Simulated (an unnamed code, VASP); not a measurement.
Mg3Fe in VASP and in the unnamed code

Contents of INCAR:

```
PREC = Accurate
ENCUT = 600
EDIFF = 1E-6
ISMEAR = -1
SIGMA = 0.05
LREAL = F
LASPH = T
NELM = 150
ALGO = Normal
ISIF = 3
LWAVE = F
LCHARG = F
ISPIN = 2
MAGMOM = 3 0 0 0
LORBIT = 11
LMAXMIX = 4
LDAU = T
LDAUTYPE = 2
LDAUL = 2 -1
LDAUU = 4 0
LDAUJ = 0 0
LDAUPRINT = 1
GGA = PE
IBRION = 2
NSW = 40
EDIFFG = -0.01
```

File KPOINTS:

```
Automatic mesh
0
Gamma
  7 5 4
```

File POSCAR:

```
Mg3Fe
1.0
    2.9333910000      0.0000000000      0.0000000000
    0.0000000000      4.6695680000      0.0000000000
    0.0000000000      0.0000000000      5.1488220000
Fe Mg
1 3
Direct
    0.0000000000      0.0000000000      0.1588130000
    0.0000000000      0.5000000000      0.8578410000
    0.5000000000      0.5000000000      0.3201740000
    0.5000000000      0.0000000000      0.6631730000
```

The input input.yaml:

```yaml
crystal:
  lattice:
    - [2.933391, 0.0, 0.0]
    - [0.0, 4.669568, 0.0]
    - [0.0, 0.0, 5.148822]
  atoms:
    - { symbol: Fe, position: [0.0, 0.0, 0.158813], spin: 3.0 }
    - { symbol: Mg, position: [0.0, 0.5, 0.857841] }
    - { symbol: Mg, position: [0.5, 0.5, 0.320174] }
    - { symbol: Mg, position: [0.5, 0.0, 0.663173] }
hamiltonian:
  xc: pbe
  pseudopotentials: { kind: paw }
  hubbard: { sites: [{ species: Fe, l: d, u_eff: 4.0 }] }
magnetization:
  spin_polarized: true
kpoints:
  mp_grid: { grid: [7, 5, 4] }
scf:
  occupations: { method: fermi_dirac, width: 0.05 }
output:
  forces: true
  stress: true
  eigenvalues: true
relax:
  f_tol: 0.01
  max_steps: 40
  cell: { stress_tol: 0.05 }
```

The cell comes from a database or a generator and needn't be the stable form of this composition.

Alike in both runs: task relaxation of cell and atoms; functional PBE; k mesh 7 × 5 × 4; occupations fermi-dirac, width 0.05 eV; collinear spin, ferromagnetic start; Hubbard terms Fe d U = 4 eV.

|  | VASP | unnamed code |
| --- | --- | --- |
| version | VASP 6.6.1 | unnamed code |
| potentials or method | VASP PAW PBE potentials, release 64 (Fe, Mg) | unnamed-code PAW |
| plane-wave cutoff (eV) | 600 | 420 |
| valence electrons in the cell | 14 | 46 |

```csv
,VASP,unnamed code,unnamed code less VASP
"gap on the k mesh at the Fermi level, each at its own relaxed structure (eV)",none,none,-
net moment per atom (μB),0.85,0.75,-0.100
size of the moment on the site where the two differ most (μB),3.44,2.97,-0.470
relaxed volume (Å³/atom),20.48,20.15,-0.327
relaxed cell length with the largest relative difference (Å),4.998,4.926,-0.0723
energy change over the relaxation (meV/atom),-69,-69,0.0
```

Site moments also hang on the region over which each program counts them. The programs project onto different local orbitals, so the same U acts differently. A gap of «none» marks a metal or a gap that the smearing closes. The two sets of potentials don't hold the same shells in valence.

Caveats: the U is typed as a test and isn't derived for this compound; the volume moved by over 15 % (VASP); the magnetic or orbital state may not be the lowest (unnamed code); the plane-wave basis is chosen anew once the cell has moved, so the energies of steps on either side of that aren't comparable (unnamed code). The state reached can hang on the start; a lower one may exist.

Cost of the runs:

|  | VASP | unnamed code |
| --- | --- | --- |
| wall time | not given | 5.2 min |
| run on | 1 core | 2 threads |
| processor | Intel Xeon Platinum 8375C (Ice Lake) | Arm Neoverse V1 |
| launch command | `mpirun -np 1 vasp_std > vasp.out` | `dft run input.yaml --threads 2 --pin off --max-ram 5632MiB --backend cpu --events-out ev --progress --plain --runs-dir out` |

Each time is that of a single run on a host shared with other jobs, which can slow it. The unnamed code's time covers its whole relaxation, of 14 steps. The unnamed code was a development build. These times show the scale of the cost.
